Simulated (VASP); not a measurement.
# In16CuO24 (a cell with a defect) in VASP: further runs

Runs on In16CuO24 (a cell with a defect). Level: PBE. Tasks: single point.

All numbers are computed with VASP 6.6.1; they aren't measurements. Logs are shortened: lines on timing, memory, paths and dates and some standing lists are left out, and cuts for length are marked.

### 1 The cell of the first run

The cell holds a defect, 41 atoms: a = 8.910 Å, b = 8.910 Å, c = 8.910 Å, α = 109.47°, β = 109.47°, γ = 109.47°.

### 2 Single point, PBE, collinear spin

File INCAR:

```
SYSTEM = In16CuO24
PREC = Accurate ; ENCUT = 520
EDIFF = 1E-6 ; ISMEAR = -1
SIGMA = 0.01 ; LREAL = Auto
LASPH = .True. ; NELM = 200
ALGO = Normal ; ISIF = 2
LWAVE = .False. ; LCHARG = .False.
ISPIN = 2 ; MAGMOM = 0 0 0 0 0 0 0.06 0 0 0 0 0 0 0 0 0 0.07 0.01 0.02 0.01 0.02 0.01 0.02 0.01 0.01 0.01 0.02 0.04 0.01 0.06 0.02 0.03 0.04 0.01 0.01 0.02 0.02 0.04 0.01 0.01 0.1
LORBIT = 11 ; NUPDOWN = 1.0
LMAXMIX = 4 ; GGA = PE
NBANDS = 212 ; GGA_COMPAT = .False.
```

File KPOINTS:

```
Automatic mesh
0
Gamma
  1 1 1
  0.25 0.25 0.25
```

File POSCAR:

```
In16CuO24
1.0
   -5.1442825100      5.1442825100      5.1442825100
    5.1442825100     -5.1442825100      5.1442825100
    5.1442825100      5.1442825100     -5.1442825100
In O Cu
16 24 1
Direct
    0.2868221170      0.5316375014      0.7518147560
    0.7193600843      0.4680391280      0.2530518099
    0.0069660832      0.5053990513      0.0005592617
    0.0072790520      0.0034023209      0.4994074480
    0.7570153841      0.2916850887      0.5402097367
    0.2311582806      0.7058911506      0.4503457956
    0.8160419829      0.0569391357      0.7511954276
    0.2183974146      0.9668451315      0.2530995328
    0.5350435157      0.7472185854      0.2821708367
    0.7547323640      0.7770793094      0.0395837514
    0.5039279034      0.0083550038      0.0337705015
    0.4944331877      0.4865428746      0.4925909483
    0.2594083815      0.2190246157      0.9673867037
    0.4729820913      0.2475425868      0.7210147368
    0.9724676843      0.2511357021      0.2214220346
    0.0364354990      0.7516688659      0.7848920607
    0.5163581111      0.7427044476      0.5147031670
    0.7744799187      0.5488924830      0.5403030441
    0.5138002228      0.2328327610      0.9678885229
    0.7776689931      0.7285747804      0.2679480564
    0.2253934339      0.4535112517      0.4657991655
    0.2715025851      0.0093795393      0.0486598470
    0.4615818621      0.4602672959      0.2263177611
    0.9595341995      0.7300815989      0.9928667390
    0.7450675566      0.2399844872      0.2851466647
    0.9589052488      0.5020372608      0.2281569874
    0.2385797237      0.9627985031      0.5089934301
    0.0580735991      0.2811129632      0.0172178530
    0.0435585525      0.4973479771      0.7657765670
    0.7358591782      0.9968873191      0.9938714466
    0.2721651654      0.7378185379      0.2256766610
    1.0106919653      0.9602985432      0.7277345272
    0.7392149425      0.2811689477      0.7765316139
    0.2765203888      0.7746008296      0.7334522341
    0.2353352479      0.2735678877      0.7378170800
    0.4895807132      0.7580954181      0.0387228928
    0.0171177418      0.0455627193      0.2766484922
    0.7692448835      0.0385849727      0.4860026632
    0.5464099210      0.5369319229      0.7723282095
    0.4667300047      0.2252003069      0.4575364972
    0.5452567962      0.8645989973      0.7486666007
```

Potentials or basis: VASP PAW PBE potentials, release 64 (In_d, O, Cu).

On the command line:

```console
cat potpaw_PBE.64/In_d/POTCAR potpaw_PBE.64/O/POTCAR potpaw_PBE.64/Cu/POTCAR > POTCAR
mpirun -np 1 vasp_std > vasp.out
```

OUTCAR:

```text
SYSTEM = In16CuO24
   PREC = Accurate
   ENCUT = 520
   EDIFF = 1E-6
   ISMEAR = -1
   LREAL = Auto
   LASPH = .True.
   NELM = 200
   ISIF = 2
   ISPIN = 2
   LORBIT = 11
   NUPDOWN = 1.0
   GGA = PE

 ion  position               nearest neighbor table
   1  0.287  0.532  0.752-  29 2.14  35 2.14  21 2.22  36 2.22  39 2.24  34 2.25  41 3.11  12 3.41
                            10 3.43  14 3.45  16 3.45  11 3.50   6 3.50   4 3.85   3 3.85  13 3.86
   2  0.719  0.468  0.253-  20 2.15  26 2.15  23 2.20  25 2.22  19 2.23  18 2.24  11 3.35  13 3.38
                            12 3.38   9 3.40   5 3.40  15 3.44   6 3.76  10 3.82  14 3.89  16 3.89
   3  0.007  0.505  0.001-  33 2.16  31 2.17  24 2.20  29 2.20  26 2.22  28 2.23   6 3.28   7 3.29
                             5 3.36  16 3.37   8 3.37  15 3.47  10 3.82   1 3.85   9 3.85  14 3.89
   4  0.007  0.003  0.499-  37 2.16  32 2.19  27 2.19  35 2.21  38 2.22  20 2.22   7 3.25   8 3.34
                            10 3.35  14 3.39  13 3.41   9 3.45   6 3.81  15 3.83   1 3.85   2 3.91
   5  0.757  0.292  0.540-  25 2.12  38 2.19  33 2.19  29 2.22  40 2.24  18 2.24   7 3.30  12 3.35
                             3 3.36  16 3.37   2 3.40  14 3.41  11 3.69   1 3.88  15 3.91   4 3.93
   6  0.231  0.706  0.450-  26 2.14  27 2.14  31 2.24  34 2.24  21 2.28  17 2.29  41 2.61   3 3.28
                            15 3.32   8 3.36   9 3.48   1 3.50  12 3.52   2 3.76   4 3.81  16 3.90
   7  0.816  0.057  0.751-  28 2.20  38 2.20  32 2.22  33 2.29  41 2.44  17 2.60  30 2.65   4 3.25
                            13 3.27   3 3.29   5 3.30   9 3.48  15 3.49  16 3.88  14 3.94
   8  0.218  0.967  0.253-  22 2.15  40 2.15  37 2.18  31 2.20  27 2.24  24 2.25   4 3.34   6 3.36
                             3 3.37  10 3.39  14 3.43  16 3.43  11 3.69  12 3.79  15 3.88   9 3.92
   9  0.535  0.747  0.282-  36 2.11  17 2.15  31 2.19  23 2.24  38 2.26  20 2.26  10 3.38   2 3.40
                            12 3.44   4 3.45   7 3.48   6 3.48  11 3.72   3 3.85  13 3.87   1 3.88
  10  0.755  0.777  0.040-  24 2.14  39 2.17  30 2.18  20 2.18  37 2.29  36 2.31  41 3.15   4 3.35
                             9 3.38   8 3.39   1 3.43  15 3.48  11 3.51   2 3.82   3 3.82  14 3.88
  11  0.504  0.008  0.034-  22 2.12  25 2.16  36 2.21  30 2.24  19 2.25  34 2.34  41 2.65   2 3.35
                            13 3.35  16 3.41  15 3.44   1 3.50  10 3.51   8 3.69   5 3.69   9 3.72
  12  0.494  0.487  0.493-  40 2.16  17 2.16  23 2.21  18 2.22  39 2.23  21 2.23  41 3.15   5 3.35
                             2 3.38  14 3.40   1 3.41   9 3.44   6 3.52   8 3.79  15 3.81  13 3.83
  13  0.259  0.219  0.967-  23 2.13  28 2.18  35 2.21  32 2.22  19 2.23  22 2.24   7 3.27  11 3.35
                            14 3.37   2 3.38   4 3.41  16 3.43  12 3.83   1 3.86   9 3.87   3 3.93
  14  0.473  0.248  0.721-  33 2.15  19 2.16  27 2.24  35 2.25  40 2.27  39 2.28  13 3.37   4 3.39
                            12 3.40   5 3.41   8 3.43   1 3.45  10 3.88   3 3.89   2 3.89   7 3.94
  15  0.972  0.251  0.221-  21 2.12  30 2.14  37 2.17  28 2.25  25 2.26  26 2.26   6 3.32  11 3.44
                             2 3.44   3 3.47  10 3.48   7 3.49  12 3.81   4 3.83   1 3.88   8 3.88
  16  0.036  0.752  0.785-  32 2.15  18 2.15  24 2.22  29 2.24  22 2.26  34 2.29   3 3.37   5 3.37
[... 13 lines left out ...]
  29  0.044  0.497  0.766-   1 2.14   3 2.20   5 2.22  16 2.24
  30  0.736  0.997  0.994-  41 1.88  15 2.14  10 2.18  11 2.24   7 2.65
  31  0.272  0.738  0.226-   3 2.17   9 2.19   8 2.20   6 2.24
  32  0.011  0.960  0.728-  16 2.15   4 2.19   7 2.22  13 2.22
  33  0.739  0.281  0.777-  14 2.15   3 2.16   5 2.19   7 2.29
  34  0.277  0.775  0.733-  41 2.20   6 2.24   1 2.25  16 2.29  11 2.34
  35  0.235  0.274  0.738-   1 2.14   4 2.21  13 2.21  14 2.25
  36  0.490  0.758  0.039-   9 2.11  11 2.21   1 2.22  10 2.31
  37  0.017  0.046  0.277-   4 2.16  15 2.17   8 2.18  10 2.29
  38  0.769  0.039  0.486-   5 2.19   7 2.20   4 2.22   9 2.26
  39  0.546  0.537  0.772-  10 2.17  12 2.23   1 2.24  14 2.28
  40  0.467  0.225  0.458-   8 2.15  12 2.16   5 2.24  14 2.27
  41  0.545  0.865  0.749-  30 1.88  17 1.88  34 2.20   7 2.44   6 2.61  11 2.65   1 3.11  10 3.15
                            12 3.15

  LATTYP: Found a body centered cubic cell.
 ALAT       =    10.2885650200

  Lattice vectors:

 A1 = (  -5.1442825100,   5.1442825100,   5.1442825100)
 A2 = (   5.1442825100,  -5.1442825100,   5.1442825100)
 A3 = (   5.1442825100,   5.1442825100,  -5.1442825100)

Analysis of symmetry for initial positions (statically):
=====================================================================
 Subroutine PRICEL returns:
 Original cell was already a primitive cell.

 Routine SETGRP: Setting up the symmetry group for a
 body centered cubic supercell.

 Subroutine GETGRP returns: Found  1 space group operations
 (whereof  1 operations were pure point group operations)
[... 32 lines left out ...]
     AMIX     =   0.40;   BMIX     =  1.00
     AMIX_MAG =   1.60;   BMIX_MAG =  1.00
  volume/ion in A,a.u.               =      13.28        89.63
  Fermi-wavevector in a.u.,A,eV,Ry     =   1.430097  2.702492 27.826337  2.045178
  Thomas-Fermi vector in A             =   2.549979
   LORBIT       =     11    0 simple, 1 ext, 2 COOP (PROOUT), +10 PAW based schemes
   GGA     = PE    functional components
   LHFCALC =     F    Hartree Fock is set to
   AEXX    =    0.0000 exact exchange contribution
   IVDW    =     0    specifies the selected vdW correction
   LEPSILON=     F    determine dielectric tensor
   LRPA    =     F    only Hartree local field effects (RPA)
 spin polarized calculation
  energy-cutoff  :      520.00
  volume of cell :      544.55
 maximum number of plane-waves:     14672
 NGX is ok and might be reduce to    70
   NGX = 33   NGY = 33   NGZ = 33

 number of electron     363.0000005 magnetization       1.0000321

 Free energy of the ion-electron system (eV)
  ---------------------------------------------------
  ext. energy  EPLUGINS =         0.00000000
  ---------------------------------------------------
  free energy    TOTEN  =      -223.04018322 eV

  energy without entropy =     -223.04018322  energy(sigma->0) =     -223.04018322

 E-fermi :   6.2727     XC(G=0): -10.9294

 val. band max:        8.2443036043   @ k =   0.2500   0.2500   0.2500
 cond. band min:       8.4267447086   @ k =   0.2500   0.2500   0.2500
 fundamental gap:      0.1824411044
 Fermi energy:         8.4513860307

 spin component 1

 k-point     1 :       0.2500    0.2500    0.2500
  band No.  band energies     occupation
      1     -12.2974      1.00000
      2     -12.2273      1.00000
      3     -12.1157      1.00000
      4     -12.0601      1.00000
      5     -11.8836      1.00000
      6     -11.7903      1.00000
[... 185 lines left out ...]
    192      11.0315      0.00000
    193      11.0799      0.00000
 Fermi energy:         6.2727311047

 spin component 2

 k-point     1 :       0.2500    0.2500    0.2500
  band No.  band energies     occupation
      1     -12.2334      1.00000
      2     -12.1739      1.00000
      3     -12.0914      1.00000
      4     -12.0294      1.00000
      5     -11.8348      1.00000
      6     -11.7603      1.00000
[... 185 lines left out ...]
    192      11.0557      0.00000
    193      11.1017      0.00000
 [bands above 193 left out]

------------------------ aborting loop because EDIFF is reached ----------------------------------------

  FORCE on cell =-STRESS in cart. coord.  units (eV):
  Direction    XX          YY          ZZ          XY          YZ          ZX
  --------------------------------------------------------------------------------------
  -------------------------------------------------------------------------------------
  Total       19.7840347     18.7475101     19.3090328      4.6463679      0.8704090     -0.5863647
  in kB       58.2091188     55.1594282     56.8115554     13.6706684      2.5609406     -1.7252179
  external PRESSURE =      56.7267008 kB  Pullay stress =       0.0000000 kB

 VOLUME and BASIS-vectors are now :
 -----------------------------------------------------------------------------
  energy-cutoff  :      520.00
  volume of cell :      544.55
      direct lattice vectors                 reciprocal lattice vectors
    -5.144282510  5.144282510  5.144282510     0.000000000  0.097195284  0.097195284
     5.144282510 -5.144282510  5.144282510     0.097195284  0.000000000  0.097195284
     5.144282510  5.144282510 -5.144282510     0.097195284  0.097195284  0.000000000

 POSITION                                       TOTAL-FORCE (eV/Angst)
 -----------------------------------------------------------------------------------
      5.12695      2.60815      0.34284        -0.001327     -0.005828     -0.009431
      0.00890      2.59464      4.80655         0.011928      0.005801      0.019488
      2.56696     -2.56120      2.63287         0.007995      0.015129     -0.006399
      2.54915      2.58904     -2.51415        -0.005671     -0.006067     -0.016105
      0.38520      5.17278      2.61582        -0.001536     -0.010507     -0.004218
      4.75887     -0.12545      2.50374        -0.003090      0.016893      0.003847
[... 33 lines left out ...]
      1.11120      3.59619      1.20579        -0.018286      0.002947     -0.002829
      5.49414      2.20857      3.40134         0.101562     -0.069688     -0.002006
 -----------------------------------------------------------------------------------
    total drift:                               -0.014402      0.017506     -0.006687

  FREE ENERGIE OF THE ION-ELECTRON SYSTEM (eV)
  ---------------------------------------------------
  free  energy   TOTEN  =      -223.0401832184 eV

  energy  without entropy=     -223.0401832179  energy(sigma->0) =     -223.04018322

 total charge

# of ion       s       p       d       tot
------------------------------------------
    1        0.639   0.634  10.051  11.324
    2        0.641   0.633  10.050  11.325
    3        0.645   0.630  10.057  11.333
    4        0.645   0.628  10.056  11.329
    5        0.648   0.633  10.051  11.332
    6        0.661   0.640  10.043  11.343
[... 33 lines left out ...]
   40        1.567   3.432   0.000   4.999
   41        0.429   0.398   9.308  10.136
--------------------------------------------------
tot         48.589  92.702 170.017 311.308

 magnetization (x)

# of ion       s       p       d       tot
------------------------------------------
    1       -0.001  -0.000   0.000  -0.000
    2       -0.001   0.000   0.000  -0.000
    3        0.007   0.001   0.001   0.008
    4        0.006   0.001   0.001   0.008
    5        0.006   0.000   0.000   0.006
    6        0.011   0.001   0.000   0.012
[... 33 lines left out ...]
   40        0.001   0.009   0.000   0.010
   41        0.006   0.006   0.084   0.096
--------------------------------------------------
tot          0.304   0.415   0.089   0.808
```

Run time: 29 min. Hardware: 1 thread of Intel Xeon 8259CL, shared host; peak memory 1 GiB.

Results:

| Property | Result |
| --- | --- |
| Free energy | -223.0402 eV |
| Pressure | 5.7 GPa |
| Largest force | 0.123 eV/Å |
| Net moment | 1.00 μB per cell |
| Site moments | In -0.00, +0.01, +0.15 (each value once); O +0.06, +0.01, +0.02, +0.03 (each value once); Cu +0.10 μB |
| Valence electrons inside the program's atomic spheres | In 11.32, 11.33, 11.34, 11.38, 11.31, 11.27, 11.29 (each value once); O 5.02, 4.99, 5.00, 5.01, 4.97, 4.98 (each value once); Cu 10.14 |

Forces in eV/Å, atoms in the order of the input:
```
In  -0.001 -0.006 -0.009
In   0.012  0.006  0.019
In   0.008  0.015 -0.006
In  -0.006 -0.006 -0.016
In  -0.002 -0.011 -0.004
In  -0.003  0.017  0.004
In   0.015 -0.011 -0.053
In   0.004  0.004 -0.007
In   0.001 -0.008 -0.003
In   0.013  0.017 -0.002
In  -0.023 -0.002 -0.002
In  -0.011 -0.003 -0.006
In   0.003 -0.009 -0.011
In   0.000 -0.006 -0.005
In   0.012  0.003  0.008
In  -0.002  0.003  0.010
O   -0.059 -0.013  0.008
O    0.006  0.001  0.009
O   -0.012  0.022 -0.002
O    0.000  0.014 -0.003
O    0.002  0.012 -0.003
O    0.000 -0.006  0.005
O   -0.003 -0.013 -0.008
O   -0.013 -0.007 -0.005
O   -0.024  0.005  0.005
O    0.000 -0.017 -0.017
O    0.003  0.016  0.005
O    0.005  0.007  0.016
O    0.004  0.000 -0.008
O    0.007  0.075  0.019
O    0.002  0.016  0.023
O   -0.009  0.000  0.004
O   -0.002  0.012 -0.011
O   -0.001 -0.020  0.008
O    0.007 -0.003  0.002
O   -0.014 -0.026  0.012
O    0.009 -0.002  0.011
O   -0.009 -0.018  0.011
O   -0.001  0.010  0.004
O   -0.018  0.003 -0.003
Cu   0.102 -0.070 -0.002
```

Caveat: the k points lie up to 0.86 Å⁻¹ apart; spin-orbit coupling is left out, which moves the levels of the heavy elements; the total moment is fixed, so each spin has its own Fermi level.

### 3 Single point, PBE, collinear spin

File INCAR:

```
PREC = Accurate ; ENCUT = 520
EDIFF = 1E-6 ; ISMEAR = -1
SIGMA = 0.01 ; LREAL = Auto
LASPH = T ; NELM = 200
ALGO = Normal ; ISIF = 2
LWAVE = F ; LCHARG = F
ISPIN = 2 ; MAGMOM = 0 0 0 0 0 0 0.06 0 0 0 0 0 0 0 0 0 0.07 0.01 0.02 0.01 0.02 0.01 0.02 0.01 0.01 0.01 0.02 0.04 0.01 0.06 0.02 0.03 0.04 0.01 0.01 0.02 0.02 0.04 0.01 0.01 0.1
LORBIT = 11 ; NUPDOWN = 1.0
LMAXMIX = 4 ; GGA = PE
NBANDS = 212 ; GGA_COMPAT = F
```

KPOINTS is that of step 2.

File POSCAR:

```
In16CuO24
1.0
   -5.1442825100      5.1442825100      5.1442825100
    5.1442825100     -5.1442825100      5.1442825100
    5.1442825100      5.1442825100     -5.1442825100
In O Cu
16 24 1
Direct
    0.2854256152      0.5336886135      0.7558511789
    0.7205822178      0.4663375301      0.2486503215
    0.0069520871      0.5050508006      0.0027480023
    0.0092961458      0.0055074736      0.5058005650
    0.7618734959      0.2895845042      0.5355858654
    0.2424297261      0.7148406980      0.4649636748
    0.8026545960      0.0583655737      0.7550782820
    0.2185883061      0.9622759812      0.2490443512
    0.5387023350      0.7584641770      0.2908996536
    0.7632861322      0.7832704546      0.0570829847
    0.5008157104      0.0014938915      0.0060355356
    0.4790926617      0.4574758473      0.4616037310
    0.2549757906      0.2170814876      0.9653058498
    0.4716325348      0.2457973483      0.7181168594
    0.9684812197      0.2503549324      0.2175439428
    0.0331894680      0.7515205459      0.7831476969
    0.5356126913      0.8150904411      0.5503650887
    0.7785512347      0.5409943942      0.5318383068
    0.5118191886      0.2336402594      0.9643267045
    0.7811294368      0.7338139950      0.2803870116
    0.2233195781      0.4555724720      0.4653680072
    0.2735672073      0.0108435919      0.0462893512
    0.4601172263      0.4690643438      0.2193471097
    0.9605018757      0.7299836260      0.9942581866
    0.7388076943      0.2276814109      0.2703838674
    0.9635467124      0.5079037737      0.2317221105
    0.2360970646      0.9633703029      0.5081241154
    0.0536424661      0.2785569216      0.0141770013
    0.0430453614      0.4965034473      0.7693629758
    0.7297041896      0.9991427357      0.9555476377
    0.2722284395      0.7342643979      0.2266684417
    0.9969118123      0.9601316589      0.7307284335
    0.7388011822      0.2773062127      0.7763476233
    0.2677909888      0.7745936372      0.7325163407
    0.2334156411      0.2727492118      0.7379406152
    0.5011025337      0.7718290145      0.0457396147
    0.0129617687      0.0456482511      0.2742332866
    0.7783525676      0.0459794927      0.4940667615
    0.5503354442      0.5372767718      0.7929798747
    0.4704838809      0.2136638098      0.4554184175
    0.5846412972      0.7426246503      0.7335219232
```

Potentials or basis: VASP PAW PBE potentials, release 64 (In_d, O, Cu).

On the command line:

```console
cat potpaw_PBE.64/In_d/POTCAR potpaw_PBE.64/O/POTCAR potpaw_PBE.64/Cu/POTCAR > POTCAR
mpirun -np 1 vasp_std > vasp.out
```

Wall time 19 min (1 thread of AMD EPYC 7R43 (Zen 3), shared host); peak memory 0.97 GiB.

It converged, with:

| Property | Result |
| --- | --- |
| Free energy | -223.3969 eV |
| Pressure | 5.1 GPa |
| Largest force | 0.435 eV/Å |
| Net moment | 1.00 μB per cell |
| Site moments | In +0.01, +0.00, +0.02, +0.14 (each value once); O +0.05, +0.03, +0.02, +0.01, +0.04 (each value once); Cu +0.08 μB |
| Valence electrons inside the program's atomic spheres | In 11.30, 11.32, 11.34, 11.31, 11.29, 11.35, 11.38, 11.28 (each value once); O 5.00, 4.99, 5.01, 4.97 (each value once); Cu 10.09 |

Forces in eV/Å, atoms in the order of the input:
```
In  -0.003  0.047  0.015
In  -0.025  0.025  0.011
In   0.035  0.023 -0.019
In   0.035 -0.020 -0.033
In  -0.024 -0.034 -0.005
In  -0.007  0.000  0.014
In   0.016  0.015 -0.044
In  -0.020 -0.001  0.001
In   0.020 -0.007  0.037
In   0.032 -0.030 -0.003
In  -0.035  0.018  0.046
In  -0.028 -0.006 -0.051
In  -0.009 -0.044 -0.033
In   0.026 -0.034  0.030
In  -0.013 -0.057 -0.016
In   0.047 -0.026  0.003
O    0.060 -0.048  0.054
O    0.016 -0.019  0.005
O    0.018 -0.018 -0.002
O    0.011  0.024 -0.024
O    0.015 -0.006  0.002
O   -0.007  0.001  0.025
O    0.005 -0.042  0.022
O    0.008 -0.012 -0.018
O    0.001 -0.005 -0.019
O    0.016  0.013  0.009
O    0.035 -0.011  0.018
O    0.026 -0.001  0.007
O    0.019 -0.003 -0.001
O   -0.016 -0.056  0.040
O   -0.007  0.030  0.006
O    0.002 -0.023 -0.027
O    0.008 -0.007 -0.007
O    0.025 -0.004 -0.017
O    0.005 -0.010 -0.007
O    0.005 -0.040  0.009
O    0.007  0.018  0.017
O    0.032 -0.003 -0.003
O   -0.015  0.021 -0.024
O   -0.022  0.013 -0.026
Cu  -0.296  0.320  0.009
```

Stress tensor (GPa, compression positive):
```
 4.86  0.45  0.38
 0.45  5.01 -0.29
 0.38 -0.29  5.32
```

Caveat: the k points lie up to 0.86 Å⁻¹ apart; spin-orbit coupling is left out, which moves the levels of the heavy elements; the total moment is fixed, so each spin has its own Fermi level.
